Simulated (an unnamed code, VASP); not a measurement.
## Cross-check of BiTeI between VASP and the unnamed code

One calculation is typed for both programs; each brings its own data sets and cutoff. How far apart do they land? The cell comes out of the VASP series on this material, whose earlier steps may have relaxed, scaled or displaced it; both programs get it as it stands.

Method: plane waves, with VASP 6.6.1 beside it; relaxation of cell and atoms at PBEsol and relaxation of cell and atoms at PBEsol with D3(BJ), in the unnamed code.

## 1. The structure

It takes space group P3m1 (No. 156, trigonal). Conventional cell: a = 4.339 Å, b = 4.339 Å, c = 6.832 Å, α = 90.00°, β = 90.00°, γ = 120.00°. Nearest to Bi lie 3 Te at 3.03 Å and 3 I at 3.26 Å. I has 3 Bi at 3.26 Å nearest. Nearest to Te lie 3 Bi at 3.03 Å. Farther neighbours and most contacts between anions are not listed.

Structure file:

```xyz
3
Lattice="4.3391 0.0000 0.0000 -2.1696 3.7578 0.0000 0.0000 0.0000 6.8323" Properties=species:S:1:pos:R:3 pbc="T T T"
Bi    0.0000    0.0000    6.2943
I     0.0000    2.5052    1.5458
Te    2.1696    1.2526    4.5900
```

## 2. VASP: relaxation of cell and atoms, PBEsol

The relaxed volume is the usual yardstick between codes: its relative difference is about their pressure difference at one cell divided by the bulk modulus.

Lines of VASP's logs that name or quote its potential files are left out.

Contents of INCAR:

```
SYSTEM = BiTeI
PREC = Accurate
ENCUT = 450
EDIFF = 1E-06
NELM = 100
ISMEAR = 0
SIGMA = 0.03
LREAL = .FALSE.
ALGO = Normal
GGA = PS
NBANDS = 20
LORBIT = 11
LWAVE = .FALSE.
LCHARG = .FALSE.
KPAR = 2
IBRION = 2
NSW = 50
ISIF = 3
EDIFFG = -0.004
```

Contents of POSCAR:

```
BiTeI
1.0
    4.3391234150      0.0000000000      0.0000000000
   -2.1695617075      3.7577911076      0.0000000000
    0.0000000000      0.0000000000      6.8323367595
Bi I Te
1 1 1
Direct
    0.0000000000      0.0000000000      0.9212445282
    0.3333333333      0.6666666667      0.2262535664
    0.6666666667      0.3333333333      0.6718018955
```

Contents of KPOINTS:

```
Automatic mesh
0
Gamma
6 6 4
0 0 0
```

The projector-augmented-wave data sets are Bi_d, I and Te (PBE family, release 64).

Launch:

```bash
$ mpirun -np 2 vasp_std
```

Numbers of over 12 decimals in the logs are rounded to 6 here.

Log:

```text
[banner, memory and clock lines left out]
running    2 mpi-ranks, on    1 nodes
 distrk:  each k-point on    1 cores,    2 groups
 distr:  one band on    1 cores,    1 groups

 POSCAR found type information on POSCAR BiI Te
 POSCAR found :  3 types and       3 ions
|                                                                             |
|               ----> ADVICE to this user running VASP <----                  |
|                                                                             |
|     You enforced a specific xc type in the INCAR file but a different       |
|     [... a line on the potential file left out ...]
|     I HOPE YOU KNOW WHAT YOU ARE DOING!                                     |
|                                                                             |

 LDA part: xc-table for (Slater+PW92), standard interpolation
 POSCAR, INCAR and KPOINTS ok, starting setup
 FFT: planning ... GRIDC
 FFT: planning ... GRID_SOFT
 FFT: planning ... GRID
 WAVECAR not read
 entering main loop
       N       E                     dE             d eps       ncg     rms          rms(c)
DAV:   1     0.198844255271E+03    0.19884E+03   -0.11013E+04   960   0.120E+03
DAV:   2     0.696046925505E+01   -0.19188E+03   -0.18566E+03  1116   0.288E+02
DAV:   3    -0.102640402021E+02   -0.17225E+02   -0.17023E+02  1200   0.954E+01
DAV:   4    -0.107851197888E+02   -0.52108E+00   -0.52075E+00  1240   0.188E+01
DAV:   5    -0.107972990039E+02   -0.12179E-01   -0.12179E-01  1324   0.257E+00    0.536E+00
DAV:   6    -0.106144955333E+02    0.18280E+00   -0.64539E-01  1248   0.458E+00    0.379E+00
DAV:   7    -0.106106197106E+02    0.38758E-02   -0.11752E-01  1136   0.160E+00    0.128E+00
DAV:   8    -0.106107932541E+02   -0.17354E-03   -0.10462E-02  1088   0.703E-01    0.376E-01
DAV:   9    -0.106108082409E+02   -0.14987E-04   -0.12328E-03  1120   0.235E-01    0.125E-01
DAV:  10    -0.106108399225E+02   -0.31682E-04   -0.15734E-04  1116   0.720E-02    0.241E-02
DAV:  11    -0.106108464944E+02   -0.65719E-05   -0.15669E-05  1480   0.229E-02    0.129E-02
DAV:  12    -0.106108466906E+02   -0.19624E-06   -0.90458E-07   712   0.576E-03
   1 F= -.10610847E+02 E0= -.10610847E+02  d E =-.106108E+02
[... from here on, the cycles between the ionic steps are left out ...]
   2 F= -.10610855E+02 E0= -.10610855E+02  d E =-.809334E-05
   3 F= -.10610688E+02 E0= -.10610688E+02  d E =0.158417E-03
   4 F= -.10610844E+02 E0= -.10610844E+02  d E =0.280201E-05
   7 F= -.10610853E+02 E0= -.10610853E+02  d E =-.626994E-05
   8 F= -.10610853E+02 E0= -.10610853E+02  d E =-.662734E-05
   9 F= -.10610857E+02 E0= -.10610857E+02  d E =-.389285E-05
  10 F= -.10610847E+02 E0= -.10610847E+02  d E =0.651875E-05
  11 F= -.10610856E+02 E0= -.10610856E+02  d E =-.227791E-05
  12 F= -.10610858E+02 E0= -.10610858E+02  d E =-.419050E-05
  13 F= -.10610858E+02 E0= -.10610858E+02  d E =-.455820E-05
  14 F= -.10610865E+02 E0= -.10610865E+02  d E =-.734828E-05
  15 F= -.10610726E+02 E0= -.10610726E+02  d E =0.131710E-03
  16 F= -.10610856E+02 E0= -.10610856E+02  d E =0.199433E-05
  17 F= -.10610861E+02 E0= -.10610861E+02  d E =-.336764E-05
  18 F= -.10610863E+02 E0= -.10610863E+02  d E =-.508649E-05
  19 F= -.10610864E+02 E0= -.10610864E+02  d E =-.572881E-05
  20 F= -.10610864E+02 E0= -.10610864E+02  d E =-.603907E-05
 curvature:  -0.02 expect dE=-0.478E-06 dE for cont linesearch -0.213E-06
 ZBRENT: accuracy reached
 trial: gam= 0.00000 g(F)=  0.752E-05 g(S)=  0.172E-04 ort =-0.184E-04 (trialstep = 0.842E+00)
 search vector abs. value=  0.247E-04
 bond charge predicted
       N       E                     dE             d eps       ncg     rms          rms(c)
DAV:   1    -0.106109891193E+02   -0.12496E-03   -0.34702E-03  1260   0.699E-01    0.612E-02
DAV:   2    -0.106108883332E+02    0.10079E-03   -0.19535E-04  1276   0.176E-01    0.270E-02
DAV:   3    -0.106108659923E+02    0.22341E-04   -0.76533E-05  1292   0.977E-02    0.683E-03
DAV:   4    -0.106108662519E+02   -0.25957E-06   -0.25637E-06   776   0.130E-02
  21 F= -.10610866E+02 E0= -.10610866E+02  d E =-.233665E-05
 trial-energy change:   -0.000002  1 .order   -0.000014   -0.000021   -0.000007
 step:   1.2564(harm=  1.2564)  dis= 0.00055  next Energy=   -10.610879 (dE=-0.155E-04)
 reached required accuracy - stopping structural energy minimisation
```

Parts of OUTCAR (step 2):

```text
ion  position               nearest neighbor table
   1  0.000  0.000  0.921-   3 3.03   3 3.03   3 3.03   2 3.26   2 3.26   2 3.26
   2  0.333  0.667  0.226-   1 3.26   1 3.26   1 3.26
   3  0.667  0.333  0.672-   1 3.03   1 3.03   1 3.03

  LATTYP: Found a hexagonal cell.
 ALAT       =     4.3391234150
 C/A-ratio  =     1.5745891753

 Subroutine GETGRP returns: Found  6 space group operations
 (whereof  6 operations were pure point group operations)

The static configuration has the point symmetry C_3v.

 Found     24 irreducible k-points:

   k-points           NKPTS =     24   k-points in BZ     NKDIM =     24   number of bands    NBANDS=     20

   dimension x,y,z NGX =    30 NGY =   30 NGZ =   48
   dimension x,y,z NGXF=    60 NGYF=   60 NGZF=   96

   ENCUT  =  450.0 eV  33.07 Ry    5.75 a.u.   7.51  7.51 11.82*2*pi/ulx,y,z

   NELECT =      28.0000    total number of electrons

 k-points in reciprocal lattice and weights: Automatic mesh
   0.00000000  0.00000000  0.00000000       0.007
   0.16666667  0.00000000  0.00000000       0.042
   0.33333333  0.00000000  0.00000000       0.042
   0.50000000  0.00000000  0.00000000       0.021
   0.16666667  0.16666667  0.00000000       0.042
   0.33333333  0.16666667  0.00000000       0.083
   0.33333333  0.33333333  0.00000000       0.014
   0.00000000  0.00000000  0.25000000       0.014
   0.16666667  0.00000000  0.25000000       0.042
[...]
0.33333333  0.16666667  0.50000000       0.083
   0.33333333  0.33333333  0.50000000       0.014

 average (electrostatic) potential at core
       1-106.1665       2 -90.8371       3 -89.1572

 E-fermi :   4.6059

 k-point     1 :       0.0000    0.0000    0.0000
  band No.  band energies     occupation
    ...
     10       3.0839      2.00000
     11       3.0839      2.00000
     12       3.5618      2.00000
     13       3.5618      2.00000
     14       3.6470      2.00000
     15       6.0262      0.00000
     16       6.5338      0.00000
     17       6.5338      0.00000
     18      10.2659      0.00000
     19      10.6918      0.00000
    ...

 k-point     2 :       0.1667    0.0000    0.0000
  band No.  band energies     occupation
    ...
     10       2.2350      2.00000
     11       2.5335      2.00000
     12       3.7027      2.00000
     13       3.7237      2.00000
     14       4.1846      2.00000
     15       6.0705      0.00000
     16       6.7354      0.00000
     17       6.7420      0.00000
     18       9.8004      0.00000
     19      10.6899      0.00000
    ...

 k-point     3 :       0.3333    0.0000    0.0000
  band No.  band energies     occupation
    ...
     10       1.2820      2.00000
     11       1.9143      2.00000
     12       2.8121      2.00000
     13       3.6530      2.00000
     14       4.0002      2.00000
     15       6.0938      0.00000
     16       6.9340      0.00000
     17       7.8020      0.00000
     18       8.8409      0.00000
     19      11.5072      0.00000
    ...

  Total       -0.0099864     -0.0099864      0.0014101      0.0000000     -0.0000000      0.0000000
  in kB       -0.1435486     -0.1435486      0.0202691      0.0000000     -0.0000000      0.0000000
  external PRESSURE =      -0.0889427 kB  Pullay stress =       0.0000000 kB

  energy-cutoff  :      450.00
  volume of cell :      111.46
      direct lattice vectors                 reciprocal lattice vectors
     4.338904211 -0.000000000  0.000000000     0.230472938  0.133063613 -0.000000000
    -2.169452105  3.757601271 -0.000000000     0.000000000  0.266127225 -0.000000000
     0.000000000  0.000000000  6.836411886    -0.000000000  0.000000000  0.146275563

 POSITION                                       TOTAL-FORCE (eV/Angst)
 -----------------------------------------------------------------------------------
      0.00000      0.00000      6.29806         0.000000      0.000000      0.002476
     -0.00000      2.50507      1.54569        -0.000000     -0.000000     -0.003304
      2.16945      1.25253      4.59374         0.000000      0.000000      0.000827
 -----------------------------------------------------------------------------------
    total drift:                               -0.000000     -0.000000      0.000101

  FREE ENERGIE OF THE ION-ELECTRON SYSTEM (eV)
  ---------------------------------------------------
  free  energy   TOTEN  =       -10.6108662519 eV

  energy  without entropy=      -10.6108662519  energy(sigma->0) =      -10.61086625

 reached required accuracy - stopping structural energy minimisation

 total charge
# of ion       s       p       d       tot
------------------------------------------
    1        1.607   1.101   9.951  12.658
    2        1.520   2.729   0.015   4.265
    3        1.402   1.922   0.022   3.346
--------------------------------------------------
tot          4.528   5.752   9.989  20.269

[... 3 further parts left out ...]
```

CONTCAR:

```
BiTeI
   1.00000000000000
     4.3389042106521742   -0.0000000000000000    0.0000000000000000
    -2.1694521053260871    3.7576012710661542   -0.0000000000000000
     0.0000000000000000    0.0000000000000000    6.8364118861221987
  Bi              I               Te
     1     1     1
Direct
     0.0000000000000000    0.0000000000000000    0.9212520530948345
     0.3333333332999970    0.6666666667000030    0.2260961250849623
     0.6666666667000030    0.3333333332999970    0.6719518119202020
```

The run keeps the 6 symmetry operations of its start, so it cannot find a distortion of lower symmetry.

## 3. The unnamed code: relaxation of cell and atoms, PBEsol

The unnamed code runs on its default PAW (the set named soft_2) files.

The same cell, functional, mesh and smearing now go to the unnamed code, which takes its cutoff from its data sets.

Contents of input.yaml:

```yaml
crystal:
  lattice:
    - [4.339123415, 0.0, 0.0]
    - [-2.1695617075, 3.7577911076, 0.0]
    - [0.0, 0.0, 6.8323367595]
  atoms:
    - { symbol: Bi, position: [0.0, 0.0, 0.9212445282] }
    - { symbol: I, position: [0.3333333333, 0.6666666667, 0.2262535664] }
    - { symbol: Te, position: [0.6666666667, 0.3333333333, 0.6718018955] }
hamiltonian:
  xc: pbesol
  pseudopotentials: { kind: paw }
kpoints:
  mp_grid: { grid: [6, 6, 4] }
scf:
  occupations: { method: gaussian, width: 0.03 }
relax:
  f_tol: 0.01
  max_steps: 60
  cell: { stress_tol: 0.05 }
output:
  forces: true
  stress: true
```

Launch:

```bash
$ dft run input.yaml --threads 4 --pin off --max-ram 9216MiB --backend cpu --events-out ev --progress --plain --runs-dir out
```

Log:

```text
Engine: dft, aarch64-unknown-linux-gnu
Pseudopotentials: kind: paw
Pseudopotential: Bi, paw, valence charge 15, recommended cutoff 420 eV (normal), Bi.paw
Pseudopotential: I, paw, valence charge 17, recommended cutoff 420 eV (normal), I.paw
Pseudopotential: Te, paw, valence charge 16, recommended cutoff 420 eV (normal), Te.paw
Functional definition: PBEsol
  exchange = pbesol_x
  correlation = pbesol_c
Crystal: 3 atoms, lattice volume = 111.405 Å³
Basis set: ecut = 420 eV, 2201 PW (Γ), exchange–correlation on 60×60×96 points (8 copies of the dense FFT grid, shifted against one another)
Bands: 29, of which v1, the nominal top of the filled ones, is band 24 counted from 1 (23 counted from 0)
Symmetry: 6 space group operations
Space group: P3m1 (ITA 156), of the structure as read, at distance tolerance 4.8e-5 Å
k-points: 24 of 144 (time reversal used)
Non-local potential: Bi, projectors of the file, l = 0: 2, l = 1: 2, l = 2: 2, l = 3: 2
Non-local potential: I, projectors of the file, l = 0: 2, l = 1: 2, l = 2: 2, l = 3: 2
Non-local potential: Te, projectors of the file, l = 0: 2, l = 1: 2, l = 2: 2, l = 3: 2
PAW form: soft (Blöchl's): semilocal exchange-correlation on the pseudo side does not see the compensation charge
PAW frozen core: Bi, regenerated for the run's functional, and the local potential with it (the file was generated under x = pbe(κ = 0.804, μ = 0.219515), c = pbe(β = 0.066725))
PAW frozen core: I, regenerated for the run's functional, and the local potential with it (the file was generated under x = pbe(κ = 0.804, μ = 0.219515), c = pbe(β = 0.066725))
PAW frozen core: Te, regenerated for the run's functional, and the local potential with it (the file was generated under x = pbe(κ = 0.804, μ = 0.219515), c = pbe(β = 0.066725))
PAW one-centre angular grid: Bi, 590 points (default); XC on 64 Gauss nodes
PAW one-centre angular grid: I, 590 points (default); XC on 64 Gauss nodes
PAW one-centre angular grid: Te, 590 points (default); XC on 64 Gauss nodes
Initial density: superposition of atomic densities (neutral atoms: chi_scale 0, normalization atom), corrected by the library's trained network
Initial wavefunctions: pseudopotential atomic-orbital guess
Functional: x = pbesol(κ = 0.804, μ = 0.123457), c = pbesol(β = 0.046)
SCF iter   1: F=—  HF=-26576.843396 eV  |F-HF|=—  |Δ(HF+E_count)|=         —  Δρ=1.99e-3  dr2=7.77e-3  ethr=1.77e-3  ⟨swp⟩=8.3  Hψ=3493  notcnv=0
preconditioner: auto → Resta (q_TF=auto, 2.371 Å⁻¹)  ε∞=3.8  [insulator: Δε(μ)=1.106 eV  Ē_g=8.959 eV  σ=0.030 eV  W_gap=1.00  n_scr=22 (ndim 8)  ℏωp=14.9 eV  f_vac=0.046  D(μ)=0.00/eV (n_scr^D=0)  ε∞_Penn≈3.8]
SCF iter   2: F=—  HF=-26576.839383 eV  |F-HF|=—  |Δ(HF+E_count)|=   4.01e-3  Δρ=1.08e-3  dr2=1.23e-3  ethr=1.62e-5  ⟨swp⟩=2.1  Hψ=1439  notcnv=0  defer=24
SCF iter   3: F=—  HF=-26576.839428 eV  |F-HF|=—  |Δ(HF+E_count)|=   4.54e-5  Δρ=3.26e-4  dr2=1.31e-4  ethr=2.56e-6  ⟨swp⟩=3.0  Hψ=1237  notcnv=0  defer=24
SCF iter   4: F=—  HF=-26576.839470 eV  |F-HF|=—  |Δ(HF+E_count)|=   4.16e-5  Δρ=1.33e-4  dr2=2.52e-5  ethr=2.72e-7  ⟨swp⟩=2.6  Hψ=1085  notcnv=0  defer=24
SCF iter   5: F=—  HF=-26576.839484 eV  |F-HF|=—  |Δ(HF+E_count)|=   1.47e-5  Δρ=2.86e-5  dr2=1.69e-6  ethr=5.24e-8  ⟨swp⟩=2.0  Hψ=830  notcnv=0  defer=24
SCF iter   6: F=—  HF=-26576.839485 eV  |F-HF|=—  |Δ(HF+E_count)|=   6.87e-7  Δρ=1.15e-5  dr2=2.11e-7  ethr=3.52e-9  ⟨swp⟩=2.1  Hψ=1126  notcnv=0  defer=24
SCF iter   7: F=-26576.839485 eV  HF=-26576.839485 eV  |F-HF|=2.86e-8  |Δ(HF+E_count)|=   3.19e-7  Δρ=2.92e-6  dr2=2.00e-8  ethr=2.08e-10  ⟨swp⟩=5.1  Hψ=2607  notcnv=0
SCF 1 converged in 7 iterations: F = -26576.839485 eV  dr2 = 2.00e-8
  greatest PAW one-centre occupation: 0.999 electrons in one spin orbital (limit 2), on the I atom at site 1 (counted from 0), in its partial waves of l = 2
relax step   1: F+E_penalty+E_count = -26576.83948527 eV  Δ(F+E_penalty+E_count) = +0.000e0 eV  max|allowed force component| = 2.257e-2 eV/Å  Δτ_max = 0.0000 Å  P = -0.020 GPa  Ω = 111.405 Å³  (7 SCF iters, dr2 threshold 1.00e-7 eV, accepted)
[...]
relax step   2: F+E_penalty+E_count = -26576.83951301 eV  Δ(F+E_penalty+E_count) = -2.774e-5 eV  max|allowed force component| = 1.697e-2 eV/Å  Δτ_max = 0.0039 Å  P = +0.045 GPa  Ω = 111.407 Å³  energy of the carried Pulay correction = -3.151e-7 eV  (5 SCF iters, dr2 threshold 3.18e-8 eV, accepted)
[...]
relax step   3: F+E_penalty+E_count = -26576.83953861 eV  Δ(F+E_penalty+E_count) = -2.560e-5 eV  max|allowed force component| = 2.623e-3 eV/Å  Δτ_max = 0.0010 Å  P = +0.013 GPa  Ω = 111.495 Å³  energy of the carried Pulay correction = -1.385e-5 eV  (4 SCF iters, dr2 threshold 1.80e-8 eV, accepted)
[...]
relax step   4: F+E_penalty+E_count = -26576.83955070 eV  Δ(F+E_penalty+E_count) = -1.208e-5 eV  max|allowed force component| = 2.649e-3 eV/Å  Δτ_max = 0.0000 Å  P = +0.013 GPa  Ω = 111.495 Å³  stress off target by 3.16e-2 GPa  SCF on the basis re-selected at this cell (its energy is not comparable with the rows above)  (6 SCF iters)
basis re-selected at this cell: Δ(F+E_penalty+E_count) = -1.208e-5 eV, ΔP = -0.000 GPa vs the last step (what re-selecting the basis moved, of the pressure what is left beyond the Pulay correction that the steps carried, after the strain that the cell walked since its last selection, with what the two solves' SCF thresholds leave and, on support functions, any second-order correction that the steps lacked; it is no m [...]
SCF converged after 6 iterations
Free energy (F): -26576.839551 eV
Harris-Foulkes:  -26576.839551 eV  (|F-HF|=0.00e0)
Internal energy: -26576.839551 eV  (E = F + TS)
E sigma→0 (E₀):  -26576.839551 eV
Fermi energy:    7.812765 eV
--- Per-component energies (eV) ---
  E_band       = -774.898472
  E_kinetic    = 671.269579
  E_local      = -4979.879709  (includes V_loc(G=0)·N_el)
  E_nonlocal   = 166.273058
  E_hartree    = 2413.671199
  E_xc         = -401.071078
  E_vxc        = -376.854935  (∫ρ·V_xc dr)
  E_paw        = -19829.646548  (= ΣΔE_a)
  E_vpaw       = -1083.048313  (= ΣTr[D̂ρ^β])
  E_aug_tail   = -0.000622  (compensation charges beyond the density's cutoff)
  E_ewald      = -4618.332139
  E_core_change = 0.876709  (= ΣΔE_core)
  E_smearing   = -0.000000  (= −TS)
  E_closure    = -0.000000  (closes the sum)
  Σ components = -26576.839551   (vs F -26576.839551, Δ=0.00e0)
--- Forces (eV/Å), atoms counted from 1 ---
  atom   1  Bi     0.00000000    -0.00000000     0.00264965
  atom   2  I      0.00000000    -0.00000000    -0.00254111
  atom   3  Te     0.00000000     0.00000000    -0.00010716
  max |Σ_I F_I| component: 1.39e-6 eV/Å
--- Stress (GPa, compression-positive) ---
        0.004145       0.000000       0.000000
        0.000000       0.004145       0.000000
        0.000000       0.000000       0.031620
  P = ⅓ Tr σ = 0.0133 GPa (0.133 kbar)
--- Relaxed structure (3 steps of the walk, 3 accepted, 1 SCFs on fresh bases) ---
  F+E_penalty+E_count = -26576.83955070 eV   max|allowed force component| = 2.649e-3 eV/Å   (the final SCF, on the basis selected at the relaxed cell)
  cell:  # Å, volume = 111.4948 Å³
    - [4.339448, 0, 0.0]
    - [-2.169724, 3.758072, 0]
    - [0.0, 0, 6.836832]
  atoms:
    - { symbol: Bi, position: [0, 0, 0.921140] }
    - { symbol: I, position: [0.333333, 0.666667, 0.225791] }
    - { symbol: Te, position: [0.666667, 0.333333, 0.672370] }
```

Wall time 6.5 s (4 threads of Arm Neoverse V2, shared host); peak memory 0.43 GiB; 24 s of CPU time.

## 4. Differences

Known differences besides the PAW data sets themselves: both relaxations stop at a tolerance, which leaves soft axes loose, and VASP keeps its plane-wave basis; the data sets hold 48 valence electrons in the unnamed code (default PAW (the set named soft_2) files) and 28 in VASP; the cutoff is 420 eV in the unnamed code and 450 eV in VASP; the unnamed code makes its cores anew for this functional, VASP keeps those of its PBE data sets; VASP leaves aspherical gradient terms in its spheres out (LASPH is not set), the unnamed code keeps them; the unnamed code adds a Pulay correction to the stress that steers its cell, VASP none. Total energies have different zeros and are not compared.

The two programs side by side:

```
                                         quantity  unnamed   VASP  difference
                                      volume (Å³)  111.49  111.46     +0.03 %
edge a after relaxation, in the typed setting (Å)   4.339   4.339     +0.01 %
edge c after relaxation, in the typed setting (Å)   6.837   6.836     +0.01 %
```

The walks stopped with 0.01 GPa left in the unnamed code and -0.01 GPa in VASP; each walk ends within a tolerance, so the volume difference is uncertain by about these residues over the bulk modulus, most in soft cells.

(Continued in part 2 of 2.)

[Lines on the potential files, build, host, timing and source positions are cut from VASP's logs without a mark.]

[Logs are printed without paths, hosts, clocks, repeated set-up lines and the standing remarks that a program may print on its own settings, such as how far it seeks lower states.]

[Hosts, paths, dates, database ids (printed as entryN), source tags and the programs' standing remarks are cut or masked in the printed files.]
